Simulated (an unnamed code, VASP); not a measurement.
## Cross-check of ZnCu2SnSe4 between VASP and the unnamed code

One calculation is typed for both programs; each brings its own data sets. How far apart do they land? The cell is taken from a series of runs on this material, whose earlier steps may have relaxed, scaled, displaced or heated it; both programs get it as it stands.

Main program and level: unnamed code; plane waves, with VASP 6.6.1 beside it; BLYP with D3(BJ) and PBE with D3(BJ).

## (1) The structure

The structure is tetragonal, space group I-42m (No. 121). Conventional cell: a = 5.688 Å, b = 5.688 Å, c = 11.338 Å, α = 90.00°, β = 90.00°, γ = 90.00°. Nearest to Zn lie 4 Se at 2.43 Å. Nearest to Cu lie 4 Se at 2.44 Å. Nearest to Sn lie 4 Se at 2.54 Å. Nearest to Se lie 1 Zn at 2.43 Å and 2 Cu at 2.44 Å and 1 Sn at 2.54 Å. Farther neighbours and most contacts between anions are not listed.

Coordinates:

```cif
data_structure
_symmetry_space_group_name_H-M 'P 1'
_symmetry_Int_Tables_number 1
_cell_length_a 6.9508
_cell_length_b 6.9508
_cell_length_c 6.9508
_cell_angle_alpha 131.694
_cell_angle_beta 131.694
_cell_angle_gamma 70.712
_cell_volume 183.42
loop_
_atom_site_label
_atom_site_type_symbol
_atom_site_fract_x
_atom_site_fract_y
_atom_site_fract_z
_atom_site_occupancy
Zn1 Zn 0.00000 0.00000 0.00000 1
Cu2 Cu 0.75000 0.25000 0.50000 1
Cu3 Cu 0.25000 0.75000 0.50000 1
Sn4 Sn 0.50000 0.50000 0.00000 1
Se5 Se 0.63010 0.63010 0.51740 1
Se6 Se 0.36990 0.88730 0.00000 1
Se7 Se 0.11270 0.11270 0.48260 1
Se8 Se 0.88730 0.36990 0.00000 1
```

## (2) the unnamed code: relaxation of cell and atoms, BLYP with D3(BJ)

The unnamed code runs on its default PAW (the set named soft_2) files.

The relaxed volume is the usual yardstick between codes: in a stiff, nearly cubic crystal its relative difference is about their pressure difference at one cell divided by the bulk modulus.

Contents of input.yaml:

```yaml
crystal:
  lattice:
    - [-2.8441, 2.8441, 5.6689]
    - [2.8441, -2.8441, 5.6689]
    - [2.8441, 2.8441, -5.6689]
  atoms:
    - { symbol: Zn, position: [0.0, 0.0, 0.0] }
    - { symbol: Cu, position: [0.75, 0.25, 0.5] }
    - { symbol: Cu, position: [0.25, 0.75, 0.5] }
    - { symbol: Sn, position: [0.5, 0.5, 0.0] }
    - { symbol: Se, position: [0.6301, 0.6301, 0.5174] }
    - { symbol: Se, position: [0.3699, 0.8873, 0.0] }
    - { symbol: Se, position: [0.1127, 0.1127, 0.4826] }
    - { symbol: Se, position: [0.8873, 0.3699, 0.0] }
kpoints:
  mp_grid: { grid: [8, 8, 8] }
hamiltonian:
  xc: blyp
  dispersion: d3bj
scf:
  occupations: { method: gaussian, width: 0.1 }
output:
  forces: true
  stress: true
  eigenvalues: true
relax:
  adjacent_minimum: "off"
  f_tol: 0.005
  max_steps: 60
  cell: { stress_tol: 0.03 }
```

On the command line:

```sh
$ dft run input.yaml --threads 4 --pin off --max-ram 16384MiB --backend cpu --events-out ev --progress --plain --runs-dir out
```

Numbers of over 12 decimals in the logs are rounded to 6 here.

The log of the run:

```text
Engine: dft, aarch64-unknown-linux-gnu
Pseudopotentials: kind: paw
Pseudopotential: Zn, paw, valence charge 12, recommended cutoff 420 eV (normal), Zn.paw
Pseudopotential: Cu, paw, valence charge 19, recommended cutoff 420 eV (normal), Cu.paw
Pseudopotential: Sn, paw, valence charge 14, recommended cutoff 420 eV (normal), Sn.paw
Pseudopotential: Se, paw, valence charge 16, recommended cutoff 420 eV (normal), Se.paw
Functional definition: BLYP
  parameter beta = 0.0042
  parameter a = 0.04918
  parameter b = 0.132
  parameter c = 0.2533
  parameter d = 0.349
  exchange = b88_x(beta = beta)
  correlation = lyp_c(a = a, b = b, c = c, d = d)
Crystal: 8 atoms, lattice volume = 183.421 Å³
Basis set: ecut = 420 eV, 3595 PW (Γ), exchange–correlation on 96×96×96 points (8 copies of the dense FFT grid, shifted against one another)
Bands: 77, of which v1, the nominal top of the filled ones, is band 64 counted from 1 (63 counted from 0)
Symmetry: 8 space group operations
Space group: I-42m (ITA 121), of the structure as read, at distance tolerance 5.7e-5 Å
k-points: 59 of 512 (time reversal used)
Non-local potential: Zn, projectors of the file, l = 0: 2, l = 1: 2, l = 2: 3, l = 3: 1
Non-local potential: Cu, projectors of the file, l = 0: 3, l = 1: 2, l = 2: 3, l = 3: 1
Non-local potential: Sn, projectors of the file, l = 0: 2, l = 1: 2, l = 2: 2, l = 3: 2
Non-local potential: Se, projectors of the file, l = 0: 2, l = 1: 2, l = 2: 3, l = 3: 1
PAW form: soft (Blöchl's): semilocal exchange-correlation on the pseudo side does not see the compensation charge
PAW frozen core: Zn, regenerated for the run's functional, and the local potential with it (the file was generated under x = pbe(κ = 0.804, μ = 0.219515), c = pbe(β = 0.066725))
PAW frozen core: Cu, regenerated for the run's functional, and the local potential with it (the file was generated under x = pbe(κ = 0.804, μ = 0.219515), c = pbe(β = 0.066725))
PAW frozen core: Sn, regenerated for the run's functional, and the local potential with it (the file was generated under x = pbe(κ = 0.804, μ = 0.219515), c = pbe(β = 0.066725))
PAW frozen core: Se, regenerated for the run's functional, and the local potential with it (the file was generated under x = pbe(κ = 0.804, μ = 0.219515), c = pbe(β = 0.066725))
PAW one-centre angular grid: Zn, 590 points (default); XC on 64 Gauss nodes
PAW one-centre angular grid: Cu, 590 points (default); XC on 64 Gauss nodes
PAW one-centre angular grid: Sn, 590 points (default); XC on 64 Gauss nodes
PAW one-centre angular grid: Se, 590 points (default); XC on 64 Gauss nodes
Initial density: superposition of atomic densities (neutral atoms: chi_scale 0, normalization atom), corrected by the library's trained network
Initial wavefunctions: pseudopotential atomic-orbital guess
Functional: x = b88, c = lyp
SCF iter   1: F=—  HF=-44567.580855 eV  |F-HF|=—  |Δ(HF+E_count)|=         —  Δρ=8.24e-3  dr2=1.23e-1  ethr=1.77e-3  ⟨swp⟩=6.0  Hψ=16667  notcnv=0  defer=47
preconditioner: auto → Resta (q_TF=auto, 2.570 Å⁻¹)  ε∞=4.7  [insulator: Δε(μ)=0.249 eV  Ē_g=12.057 eV  σ=0.100 eV  W_gap=0.77  n_scr=60 (ndim 8)  ℏωp=23.3 eV  f_vac=0.127  D(μ)=0.10/eV (n_scr^D=0)  ε∞_Penn≈4.7]
SCF iter   2: F=—  HF=-44567.566247 eV  |F-HF|=—  |Δ(HF+E_count)|=   1.46e-2  Δρ=6.75e-3  dr2=5.07e-2  ethr=9.64e-5  ⟨swp⟩=2.0  Hψ=7017  notcnv=0  defer=386
SCF iter   3: F=—  HF=-44567.556561 eV  |F-HF|=—  |Δ(HF+E_count)|=   9.69e-3  Δρ=3.82e-3  dr2=2.72e-2  ethr=3.96e-5  ⟨swp⟩=2.0  Hψ=8190  notcnv=0  defer=386
SCF iter   4: F=—  HF=-44567.551365 eV  |F-HF|=—  |Δ(HF+E_count)|=   5.20e-3  Δρ=1.43e-3  dr2=5.02e-3  ethr=2.13e-5  ⟨swp⟩=1.4  Hψ=5304  notcnv=0  defer=161
SCF iter   5: F=—  HF=-44567.550284 eV  |F-HF|=—  |Δ(HF+E_count)|=   1.08e-3  Δρ=3.80e-4  dr2=3.55e-4  ethr=3.92e-6  ⟨swp⟩=2.0  Hψ=5682  notcnv=0  defer=161
SCF iter   6: F=—  HF=-44567.550275 eV  |F-HF|=—  |Δ(HF+E_count)|=   9.33e-6  Δρ=1.42e-4  dr2=3.30e-5  ethr=2.77e-7  ⟨swp⟩=2.0  Hψ=5949  notcnv=0  defer=161
SCF iter   7: F=—  HF=-44567.550264 eV  |F-HF|=—  |Δ(HF+E_count)|=   1.06e-5  Δρ=6.55e-5  dr2=6.61e-6  ethr=2.58e-8  ⟨swp⟩=2.0  Hψ=5705  notcnv=0  defer=161
SCF iter   8: F=—  HF=-44567.550266 eV  |F-HF|=—  |Δ(HF+E_count)|=   1.58e-6  Δρ=4.40e-5  dr2=2.79e-6  ethr=5.17e-9  ⟨swp⟩=2.0  Hψ=5187  notcnv=0  defer=161
SCF iter   9: F=-44567.550267 eV  HF=-44567.550267 eV  |F-HF|=2.63e-8  |Δ(HF+E_count)|=   9.94e-7  Δρ=5.64e-6  dr2=5.14e-8  ethr=7.81e-11  ⟨swp⟩=9.2  Hψ=23323  notcnv=0
SCF 1 converged in 9 iterations: F = -44567.550267 eV  dr2 = 5.14e-8
  greatest PAW one-centre occupation: 1.000 electrons in one spin orbital (limit 2), on the Cu atom at site 2 (counted from 0), in its partial waves of l = 0
[...]
SCF iter   6: F=—  HF=-44567.679379 eV  |F-HF|=—  |Δ(HF+E_count)|=   1.25e-7  Δρ=4.99e-6  dr2=8.14e-8  ethr=6.97e-10  ⟨swp⟩=2.0  Hψ=6119  notcnv=0
[...]
SCF 4 converged in 7 iterations: F = -44567.679379 eV  dr2 = 2.52e-8
relax step   4: F+E_penalty+E_count = -44567.67937900 eV  Δ(F+E_penalty+E_count) = -3.904e-4 eV  max|allowed force component| = 3.095e-3 eV/Å  Δτ_max = 0.0030 Å  P = +0.013 GPa  Ω = 184.172 Å³  energy of the carried Pulay correction = -1.880e-4 eV  (7 SCF iters, dr2 threshold 6.03e-8 eV, accepted)
Initial wavefunctions: pseudopotential atomic-orbital guess (no wavefunctions were taken with the density)
iter 1 solved again at ethr=8.56e-8 eV; its pass at ethr=3.10e-3 eV (dr2=1.10e-4 eV) is discarded
SCF iter   1: F=—  HF=-44567.676378 eV  |F-HF|=—  |Δ(HF+E_count)|=         —  Δρ=2.34e-4  dr2=2.14e-6  ethr=8.56e-8  ⟨swp⟩=4.4  Hψ=30498  notcnv=0
preconditioner: auto → Kerker (q_TF=auto, 2.568 Å⁻¹)  [metal: Δε(μ)=0.119 eV  Ē_g=11.971 eV  σ=0.100 eV  W_gap=0.48  n_scr=60 (ndim 8)  ℏωp=23.2 eV  f_vac=0.136  D(μ)=0.29/eV (n_scr^D=0)]
SCF iter   2: F=—  HF=-44567.678734 eV  |F-HF|=—  |Δ(HF+E_count)|=   2.36e-3  Δρ=1.19e-4  dr2=5.63e-7  ethr=1.67e-9  ⟨swp⟩=2.0  Hψ=6667  notcnv=0
SCF iter   3: F=—  HF=-44567.679562 eV  |F-HF|=—  |Δ(HF+E_count)|=   8.28e-4  Δρ=1.06e-5  dr2=1.29e-7  ethr=4.40e-10  ⟨swp⟩=2.0  Hψ=6376  notcnv=0
SCF iter   4: F=—  HF=-44567.679562 eV  |F-HF|=—  |Δ(HF+E_count)|=   1.24e-7  Δρ=1.76e-6  dr2=5.48e-9  ethr=1.01e-10  ⟨swp⟩=2.0  Hψ=6078  notcnv=0
SCF iter   5: F=—  HF=-44567.679562 eV  |F-HF|=—  |Δ(HF+E_count)|=   3.00e-8  Δρ=8.21e-7  dr2=2.40e-9  ethr=4.28e-12  ⟨swp⟩=2.0  Hψ=6417  notcnv=0
SCF iter   6: F=—  HF=-44567.679562 eV  |F-HF|=—  |Δ(HF+E_count)|=   4.56e-9  Δρ=6.04e-7  dr2=7.72e-10  ethr=1.87e-12  ⟨swp⟩=2.0  Hψ=6376  notcnv=0
SCF iter   7: F=—  HF=-44567.679562 eV  |F-HF|=—  |Δ(HF+E_count)|=  3.35e-10  Δρ=1.75e-7  dr2=9.16e-11  ethr=1.00e-12  ⟨swp⟩=2.0  Hψ=6219  notcnv=0
SCF iter   8: F=—  HF=-44567.679562 eV  |F-HF|=—  |Δ(HF+E_count)|=  1.24e-10  Δρ=1.20e-7  dr2=3.10e-11  ethr=1.00e-12  ⟨swp⟩=6.0  Hψ=23134  notcnv=0
SCF iter   9: F=-44567.679562 eV  HF=-44567.679562 eV  |F-HF|=7.28e-12  |Δ(HF+E_count)|=  1.75e-10  Δρ=5.77e-8  dr2=9.55e-12  ethr=1.00e-12  ⟨swp⟩=5.5  Hψ=19598  notcnv=0
SCF 5 converged in 9 iterations: F = -44567.679562 eV  dr2 = 9.55e-12
relax step   5: F+E_penalty+E_count = -44567.67956201 eV  Δ(F+E_penalty+E_count) = -1.830e-4 eV  max|allowed force component| = 3.061e-3 eV/Å  Δτ_max = 0.0000 Å  P = +0.011 GPa  Ω = 184.172 Å³  stress off target by 1.98e-2 GPa  SCF on the basis re-selected at this cell (its energy is not comparable with the rows above)  (9 SCF iters)
basis re-selected at this cell: Δ(F+E_penalty+E_count) = -1.830e-4 eV, ΔP = -0.002 GPa vs the last step (what re-selecting the basis moved, of the pressure what is left beyond the Pulay correction that the steps carried, after the strain that the cell walked since its last selection, with what the two solves' SCF thresholds leave and, on support functions, any second-order correction that the steps lacked; it is no m [...]
SCF converged after 9 iterations
Free energy (F): -44567.679562 eV
Harris-Foulkes:  -44567.679562 eV  (|F-HF|=7.28e-12)
Internal energy: -44567.678100 eV  (E = F + TS)
E sigma→0 (E₀):  -44567.678831 eV
Entropy (-TS):   -0.001462 eV (-0.183 meV/atom)
Fermi energy:    9.149465 eV
--- Per-component energies (eV) ---
  E_band       = -2564.720534
  E_kinetic    = 1400.866282
  E_local      = -24258.002378  (includes V_loc(G=0)·N_el)
  E_nonlocal   = -1031.209361
  E_hartree    = 11439.164161
  E_xc         = -1104.507573
  E_vxc        = -755.649753  (∫ρ·V_xc dr)
  E_paw        = -17053.147118  (= ΣΔE_a)
  E_vpaw       = -799.051602  (= ΣTr[D̂ρ^β])
  E_aug_tail   = -0.002214  (compensation charges beyond the density's cutoff)
  E_ewald      = -13955.378103
  E_disp       = -6.316257  (pairwise vdW)
  E_core_change = 0.854460  (= ΣΔE_core)
  E_smearing   = -0.001462  (= −TS)
  E_closure    = 0.000000  (closes the sum)
  Σ components = -44567.679562   (vs F -44567.679562, Δ=0.00e0)
--- Forces (eV/Å), atoms counted from 1 ---
  atom   1  Zn    -0.00000000     0.00000000     0.00000000
  atom   2  Cu    -0.00000000     0.00000000    -0.00000000
  atom   3  Cu    -0.00000000    -0.00000000    -0.00000000
  atom   4  Sn    -0.00000000     0.00000000     0.00000000
  atom   5  Se     0.00046951     0.00046951    -0.00306087
  atom   6  Se     0.00046951    -0.00046951     0.00306087
  atom   7  Se    -0.00046951    -0.00046951    -0.00306087
  atom   8  Se    -0.00046951     0.00046951     0.00306087
  max |Σ_I F_I| component: 5.46e-17 eV/Å
--- Stress (GPa, compression-positive) ---
        0.019780      -0.000000       0.000000
        0.000000       0.019780      -0.000000
        0.000000      -0.000000      -0.006768
  P = ⅓ Tr σ = 0.0109 GPa (0.109 kbar)
--- Band table (eV; the first three rows and the last of 59) ---
  k-point 0: bands = [... 60 lower, 7.3778, 8.7328, 9.0687, 9.1438, 9.1438, 10.8890, 11.7776, 12.4678, ... 9 higher]
  k-point 1: bands = [... 60 lower, 7.5730, 8.2191, 8.8293, 9.0999, 9.5831, 11.2635, 11.9150, 12.3960, ... 9 higher]
  k-point 2: bands = [... 60 lower, 7.6535, 8.0426, 8.2558, 8.9639, 9.8604, 11.6014, 12.0915, 12.3471, ... 9 higher]
  k-point 58: bands = [... 60 lower, 7.5053, 7.6804, 8.4174, 8.4174, 9.9044, 10.9687, 10.9687, 10.9930, ... 9 higher]
--- Relaxed structure (4 steps of the walk, 4 accepted, 1 SCFs on fresh bases) ---
  F+E_penalty+E_count = -44567.67956201 eV   max|allowed force component| = 3.061e-3 eV/Å   (the final SCF, on the basis selected at the relaxed cell)
  cell:  # Å, volume = 184.1716 Å³
    - [-2.842038, 2.842038, 5.700366]
    - [2.842038, -2.842038, 5.700366]
    - [2.842038, 2.842038, -5.700366]
  atoms:
    - { symbol: Zn, position: [0, 0, 1.5248439541302824e-19] }
    - { symbol: Cu, position: [0.75, 0.250000, 0.5] }
    - { symbol: Cu, position: [0.250000, 0.75, 0.5] }
    - { symbol: Sn, position: [0.5, 0.5, 0] }
    - { symbol: Se, position: [0.625650, 0.625650, 0.521602] }
    - { symbol: Se, position: [0.374350, 0.895952, 0.0] }
    - { symbol: Se, position: [0.104048, 0.104048, 0.478398] }
    - { symbol: Se, position: [0.895952, 0.374350, 0.0] }
```

Elapsed: 2.6 min, on 4 threads of Arm Neoverse V1, shared host; peak memory 1.1 GiB.

Reading the cycles: dr2 is the Hartree energy of the density residual (eV), the measure of convergence; HF is the Harris–Foulkes estimate of the energy, which meets the free energy F at convergence.

[end of part 1 of 2]

[Lines on the potential files, build, host, timing and source positions are cut from VASP's logs without a mark.]

[Logs are printed without paths, hosts, clocks, repeated set-up lines and the standing remarks that a program may print on its own settings, such as how far it seeks lower states.]

[Hosts, paths, dates, database ids (printed as entryN), source tags and the programs' standing remarks are cut or masked in the printed files.]

[VASP runs that did not converge can be left out without a line of their own.]
